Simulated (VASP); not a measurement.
# CaWO4 (scheelite): what moves the LDA gap besides the functional, part 2 of 2

How far does the LDA gap of CaWO4 (scheelite) depend on cutoff, mesh and cell? The starting structure is a measured crystal structure from the Crystallography Open Database. The atoms were first relaxed with LDA in that cell, in a run that isn't shown, and the relaxed structure is the one below.

VASP 6.6.1.

Results so far: reference 3.967 eV; cell and atoms relaxed by LDA 3.914 eV.

**4. Bands with no band path**

Level of this step: LDA; plane waves and PAW (W, Ca_sv, O) (VASP).

Against step 2 the input has no band path (also changed: NBANDS).

File INCAR:

```
SYSTEM = CaWO4
PREC = Accurate
ENCUT = 460
EDIFF = 1E-06
NELM = 100
ISMEAR = 0
SIGMA = 0.03
LREAL = .FALSE.
ALGO = Normal
GGA = CA
NBANDS = 52
LASPH = .TRUE.
LORBIT = 11
LWAVE = .FALSE.
LCHARG = .FALSE.
KPAR = 8
NCORE = 2
```

File POSCAR:

```
CaWO4
1.0
   -5.2427000000      0.0000000000      0.0000000000
    0.0000000000      5.2427000000      0.0000000000
    2.6213500000     -2.6213500000     -5.6860000000
W Ca O
2 2 8
Direct
    0.5000000000      0.5000000000      0.0000000000
    0.2500000000      0.7500000000      0.5000000000
    0.0000000000      0.0000000000      0.0000000000
    0.7500000000      0.2500000000      0.5000000000
    0.5786155858      0.9897645499      0.6730497208
    0.4332851709      0.8286155858      0.1730497208
    0.0944341350      0.6832851709      0.6730497208
    0.7397645499      0.3444341350      0.1730497208
    0.1713844142      0.2602354501      0.8269502792
    0.3167148291      0.4213844142      0.3269502792
    0.6555658650      0.5667148291      0.8269502792
    0.0102354501      0.9055658650      0.3269502792
```

File KPOINTS:

```
Automatic mesh
0
Gamma
4 4 4
0 0 0
```

The projector-augmented-wave data sets are W, Ca_sv and O (LDA family, release 64).

The run is started by

```bash
$ mpirun -np 16 vasp_std
```

Log:

```text
[... set-up lines as in an earlier step ...]
 entering main loop
       N       E                     dE             d eps       ncg     rms          rms(c)
DAV:   1     0.640255952149E+03    0.64026E+03   -0.38978E+04  1456   0.137E+03
DAV:   2    -0.768470469090E+02   -0.71710E+03   -0.69333E+03  1856   0.385E+02
DAV:   3    -0.130690969269E+03   -0.53844E+02   -0.53550E+02  1988   0.110E+02
DAV:   4    -0.132344726280E+03   -0.16538E+01   -0.16510E+01  2288   0.172E+01
[...]
DAV:  12    -0.110356233028E+03   -0.45644E-04   -0.49837E-04  2064   0.104E-01    0.259E-02
DAV:  13    -0.110356237292E+03   -0.42634E-05   -0.78958E-05  1844   0.441E-02    0.231E-02
DAV:  14    -0.110356237496E+03   -0.20392E-06   -0.49279E-06  1688   0.145E-02
   1 F= -.11035624E+03 E0= -.11035624E+03  d E =-.106286E-12
```

Elapsed: 6.6 s, on 16 MPI ranks of Intel Xeon 6975P-C (Granite Rapids), shared host; peak memory 3.4 GiB.

Parts of OUTCAR (step 4):

```text
  Total       -5.1777427     -5.1777427     -5.8596000     -0.0000000      0.0000000     -0.0000000
  in kB      -53.0803989    -53.0803989    -60.0705603     -0.0000002      0.0000000     -0.0000000
  external PRESSURE =     -55.4104527 kB  Pullay stress =       0.0000000 kB

 POSITION                                       TOTAL-FORCE (eV/Angst)
 -----------------------------------------------------------------------------------
     -2.62135      2.62135      0.00000        -0.000000      0.000000     -0.000000
      0.00000      2.62135     -2.84300        -0.000000      0.000000     -0.000000
      0.00000      0.00000      0.00000        -0.000000      0.000000     -0.000000
     -2.62135      0.00000     -2.84300        -0.000000      0.000000     -0.000000
     -1.26921      3.42474     -3.82696         0.000373      0.016524     -0.003962
     -1.81796      3.89056     -0.98396         0.016524     -0.000373     -0.003962
      1.26921      1.81796     -3.82696        -0.000373     -0.016524     -0.003962
     -3.42474      1.35214     -0.98396        -0.016524      0.000373     -0.003962
      1.26921     -0.80339     -4.70204        -0.000373     -0.016524      0.003962
     -0.80339      1.35214     -1.85904        -0.016524      0.000373      0.003962
     -1.26921      0.80339     -4.70204         0.000373      0.016524      0.003962
      0.80339      3.89056     -1.85904         0.016524     -0.000373      0.003962
 -----------------------------------------------------------------------------------
    total drift:                                0.000000     -0.000000     -0.000000

  FREE ENERGIE OF THE ION-ELECTRON SYSTEM (eV)
  ---------------------------------------------------
  free  energy   TOTEN  =      -110.3562374957 eV

  energy  without entropy=     -110.3562374957  energy(sigma->0) =     -110.35623750

[... 1 part as in an earlier step ...]

[... 2 further parts left out ...]
[key lines of the parts left out:]
E-fermi :   1.4081
```

With no band path the gap is 3.967 eV, +0.000 eV from the reference, read on the mesh alone.

**5. Bands with a cutoff of 640 eV**

Against step 2 the input has ENCUT = 640.

Changes to INCAR since step 4:

```diff
@@ -2,3 +2,3 @@
 PREC = Accurate
-ENCUT = 460
+ENCUT = 640
 EDIFF = 1E-06
@@ -10,3 +10,3 @@
 GGA = CA
-NBANDS = 52
+NBANDS = 68
 LASPH = .TRUE.
```

POSCAR is that of step 4.

KPOINTS is that of step 4.

File KPOINTS_OPT:

```
Line mode
8
Line-mode
Reciprocal
  0.00000000   0.00000000   0.00000000 GAMMA
 -0.50000000   0.50000000   0.00000000 X

 -0.50000000   0.50000000   0.00000000 X
 -0.39373107   0.60626893  -0.10626893 Y

 -0.39373107   0.60626893  -0.10626893 Y
  0.00000000   0.60626893  -0.30313447 S

  0.00000000   0.60626893  -0.30313447 S
  0.00000000   0.00000000   0.00000000 GAMMA

  0.00000000   0.00000000   0.00000000 GAMMA
  0.00000000   0.00000000   0.50000000 Z

  0.00000000   0.00000000   0.50000000 Z
  0.00000000   0.39373107   0.30313447 S1

  0.00000000   0.39373107   0.30313447 S1
  0.00000000   0.50000000   0.00000000 N

  0.00000000   0.50000000   0.00000000 N
 -0.50000000   0.50000000   0.25000000 P

 -0.50000000   0.50000000   0.25000000 P
 -0.39373107   0.39373107   0.50000000 Y1

 -0.39373107   0.39373107   0.50000000 Y1
  0.00000000   0.00000000   0.50000000 Z

 -0.50000000   0.50000000   0.00000000 X
 -0.50000000   0.50000000   0.25000000 P
```

The run is started by

```bash
$ mpirun -np 16 vasp_std
```

Log:

```text
[... set-up lines as in an earlier step ...]
 entering main loop
       N       E                     dE             d eps       ncg     rms          rms(c)
DAV:   1     0.707768240383E+03    0.70777E+03   -0.44739E+04  1904   0.135E+03
DAV:   2    -0.666484414315E+02   -0.77442E+03   -0.72350E+03  2112   0.359E+02
DAV:   3    -0.130528664921E+03   -0.63880E+02   -0.63045E+02  2392   0.104E+02
DAV:   4    -0.132385584045E+03   -0.18569E+01   -0.18424E+01  2868   0.144E+01
[...]
DAV:  12    -0.110364436526E+03    0.67361E-04   -0.33925E-04  2460   0.978E-02    0.345E-02
DAV:  13    -0.110364443421E+03   -0.68951E-05   -0.40570E-05  2192   0.252E-02    0.231E-02
DAV:  14    -0.110364443198E+03    0.22238E-06   -0.43960E-06  2244   0.102E-02
   1 F= -.11036444E+03 E0= -.11036444E+03  d E =-.124653E-31
 Start KPOINTS_OPT (optional k-point list driver)
k-point batch [1-14\88]
       N       E                     dE             ncg
DAV:   1     0.214878613969E+04   -0.22865E+05     1904
DAV:   2    -0.807509262556E+04   -0.10224E+05     2120
DAV:   3    -0.890567009497E+04   -0.83058E+03     2296
DAV:   4    -0.893892260085E+04   -0.33253E+02     3024
DAV:   5    -0.893952139890E+04   -0.59880E+00     2384
DAV:   6    -0.893952833764E+04   -0.69387E-02     2468
DAV:   7    -0.893952848668E+04   -0.14904E-03     2396
DAV:   8    -0.893952849116E+04   -0.44713E-05     2072
DAV:   9    -0.893952849130E+04   -0.14954E-06     1380
[...]
k-point batch [85-88\88]
       N       E                     dE             ncg
DAV:   1     0.205669464468E+05   -0.89115E+04      544
DAV:   2     0.176327709965E+05   -0.29342E+04      596
DAV:   3     0.173961719015E+05   -0.23660E+03      672
DAV:   4     0.173878274431E+05   -0.83445E+01      816
DAV:   5     0.173875849803E+05   -0.24246E+00      680
DAV:   6     0.173875828942E+05   -0.20860E-02      676
DAV:   7     0.173875828474E+05   -0.46833E-04      660
DAV:   8     0.173875828468E+05   -0.55874E-06      544
```

Elapsed: 56 s, on 16 MPI ranks; peak memory 5.9 GiB; 14 min of CPU time.

From OUTCAR (step 5):

```text
  Total       -4.7137794     -4.7137794     -5.3981316     -0.0000000      0.0000000      0.0000000
  in kB      -48.3240097    -48.3240097    -55.3397486     -0.0000001      0.0000000      0.0000000
  external PRESSURE =     -50.6625893 kB  Pullay stress =       0.0000000 kB

 POSITION                                       TOTAL-FORCE (eV/Angst)
 -----------------------------------------------------------------------------------
     -2.62135      2.62135      0.00000         0.000000      0.000000     -0.000000
      0.00000      2.62135     -2.84300         0.000000      0.000000     -0.000000
      0.00000      0.00000      0.00000         0.000000      0.000000     -0.000000
     -2.62135      0.00000     -2.84300         0.000000      0.000000     -0.000000
     -1.26921      3.42474     -3.82696        -0.001677      0.017337     -0.004041
     -1.81796      3.89056     -0.98396         0.017337      0.001677     -0.004041
      1.26921      1.81796     -3.82696         0.001677     -0.017337     -0.004041
     -3.42474      1.35214     -0.98396        -0.017337     -0.001677     -0.004041
      1.26921     -0.80339     -4.70204         0.001677     -0.017337      0.004041
     -0.80339      1.35214     -1.85904        -0.017337     -0.001677      0.004041
     -1.26921      0.80339     -4.70204        -0.001677      0.017337      0.004041
      0.80339      3.89056     -1.85904         0.017337      0.001677      0.004041
 -----------------------------------------------------------------------------------
    total drift:                                0.000000     -0.000000     -0.000000

  FREE ENERGIE OF THE ION-ELECTRON SYSTEM (eV)
  ---------------------------------------------------
  free  energy   TOTEN  =      -110.3644431984 eV

  energy  without entropy=     -110.3644431984  energy(sigma->0) =     -110.36444320

[... 1 part as in an earlier step ...]

[... 2 further parts left out ...]
[key lines of the parts left out:]
E-fermi :   1.5085
```

With a cutoff of 640 eV the gap is 3.968 eV, +0.001 eV from the reference.

**6. Bands with a 6×6×6 mesh**

Against step 2 the input has a 6×6×6 mesh (also changed: KPAR and NCORE).

Changes to INCAR since step 5:

```diff
@@ -2,3 +2,3 @@
 PREC = Accurate
-ENCUT = 640
+ENCUT = 460
 EDIFF = 1E-06
@@ -15,3 +15,2 @@
 LCHARG = .FALSE.
-KPAR = 8
-NCORE = 2
+KPAR = 16
```

POSCAR is that of step 5.

File KPOINTS:

```
Automatic mesh
0
Gamma
6 6 6
0 0 0
```

KPOINTS_OPT is that of step 5.

The run is started by

```bash
$ mpirun -np 16 vasp_std
```

Log:

```text
[banner, memory and clock lines left out]
running   16 mpi-ranks, on    1 nodes
[...]
|                                                                             |
|           W    W    AA    RRRRR   N    N  II  N    N   GGGG   !!!           |
|           W    W   A  A   R    R  NN   N  II  NN   N  G    G  !!!           |
|           W    W  A    A  R    R  N N  N  II  N N  N  G       !!!           |
|           W WW W  AAAAAA  RRRRR   N  N N  II  N  N N  G  GGG   !            |
|           WW  WW  A    A  R   R   N   NN  II  N   NN  G    G                |
|           W    W  A    A  R    R  N    N  II  N    N   GGGG   !!!           |
|                                                                             |
|     For optimal performance we recommend to set                             |
|       NCORE = 2 up to number-of-cores-per-socket                            |
|     NCORE specifies how many cores store one orbital (NPAR=cpu/NCORE).      |
|     This setting can greatly improve the performance of VASP for DFT.       |
[...]
1 F= -.11035561E+03 E0= -.11035561E+03  d E =-.156737E-30
 Start KPOINTS_OPT (optional k-point list driver)
k-point batch [1-36\88]
       N       E                     dE             ncg
DAV:   1     0.138913711664E+04   -0.46301E+05     4896
DAV:   2    -0.212167420285E+05   -0.22606E+05     5480
DAV:   3    -0.229239230995E+05   -0.17072E+04     6180
DAV:   4    -0.229797485466E+05   -0.55825E+02     7576
DAV:   5    -0.229807450500E+05   -0.99650E+00     6172
DAV:   6    -0.229807561373E+05   -0.11087E-01     6612
DAV:   7    -0.229807563033E+05   -0.16604E-03     6228
DAV:   8    -0.229807563076E+05   -0.42089E-05     5064
DAV:   9    -0.229807563078E+05   -0.28438E-06     3516
[...]
k-point batch [73-88\88]
       N       E                     dE             ncg
DAV:   1     0.381823304821E+05   -0.27959E+05     2176
DAV:   2     0.281430420381E+05   -0.10039E+05     2428
DAV:   3     0.273786667720E+05   -0.76438E+03     2752
DAV:   4     0.273546941736E+05   -0.23973E+02     3288
DAV:   5     0.273542963972E+05   -0.39778E+00     2700
DAV:   6     0.273542928771E+05   -0.35201E-02     2888
DAV:   7     0.273542928297E+05   -0.47441E-04     2632
DAV:   8     0.273542928279E+05   -0.17692E-05     2288
DAV:   9     0.273542928278E+05   -0.10303E-06     1468
```

Elapsed: 48 s, on 16 MPI ranks; peak memory 9.1 GiB.

From OUTCAR (step 6):

```text
  Total       -5.1836742     -5.1836742     -5.8712799     -0.0000000      0.0000000      0.0000000
  in kB      -53.1412062    -53.1412062    -60.1902982     -0.0000001      0.0000000      0.0000000
  external PRESSURE =     -55.4909035 kB  Pullay stress =       0.0000000 kB

 POSITION                                       TOTAL-FORCE (eV/Angst)
 -----------------------------------------------------------------------------------
     -2.62135      2.62135      0.00000         0.000000     -0.000000     -0.000000
      0.00000      2.62135     -2.84300         0.000000     -0.000000     -0.000000
      0.00000      0.00000      0.00000         0.000000     -0.000000     -0.000000
     -2.62135      0.00000     -2.84300         0.000000     -0.000000     -0.000000
     -1.26921      3.42474     -3.82696        -0.001117      0.017279     -0.004834
     -1.81796      3.89056     -0.98396         0.017279      0.001117     -0.004834
      1.26921      1.81796     -3.82696         0.001117     -0.017279     -0.004834
     -3.42474      1.35214     -0.98396        -0.017279     -0.001117     -0.004834
      1.26921     -0.80339     -4.70204         0.001117     -0.017279      0.004834
     -0.80339      1.35214     -1.85904        -0.017279     -0.001117      0.004834
     -1.26921      0.80339     -4.70204        -0.001117      0.017279      0.004834
      0.80339      3.89056     -1.85904         0.017279      0.001117      0.004834
 -----------------------------------------------------------------------------------
    total drift:                                0.000000     -0.000000     -0.000000

  FREE ENERGIE OF THE ION-ELECTRON SYSTEM (eV)
  ---------------------------------------------------
  free  energy   TOTEN  =      -110.3556059243 eV

  energy  without entropy=     -110.3556059243  energy(sigma->0) =     -110.35560592

[... 1 part as in an earlier step ...]

[... 2 further parts left out ...]
[key lines of the parts left out:]
E-fermi :   1.5029
```

With a 6×6×6 mesh the gap is 3.968 eV, +0.000 eV from the reference.

**7. The runs compared**

```
                          run  gap (eV)  change (eV)  core minutes
                    reference     3.967            -           7.2
cell and atoms relaxed by LDA     3.914       -0.054           6.4
                 no band path     3.967          0.0          1.76
           a cutoff of 640 eV     3.968        0.001          14.9
                 a 6×6×6 mesh     3.968          0.0          12.8
```

Core minutes are wall time times ranks of the run shown, on a shared host.

**8. Summary of results**

| Item | Value |
| --- | --- |
| reference gap | 3.967 eV |
| gap with cell and atoms relaxed by LDA | 3.914 eV |
| gap with no band path | 3.967 eV |
| gap with a cutoff of 640 eV | 3.968 eV |
| gap with a 6×6×6 mesh | 3.968 eV |

Among the runs that read a gap along the path, the one with cell and atoms relaxed by LDA moves it most, by -0.054 eV. On finer settings it changes by +0.001 eV with a cutoff of 640 eV and +0.000 eV with a 6×6×6 mesh. The functional's own error isn't tested here. Further runs on this material are not shown.

[Lines on the potential files, build, host, timing and source positions are cut from VASP's logs without a mark.]

[Logs are printed without paths, hosts, clocks, repeated set-up lines and the standing remarks that a program may print on its own settings, such as how far it seeks lower states.]

[Hosts, paths, dates, database ids (printed as entryN), source tags and the programs' standing remarks are cut or masked in the printed files.]
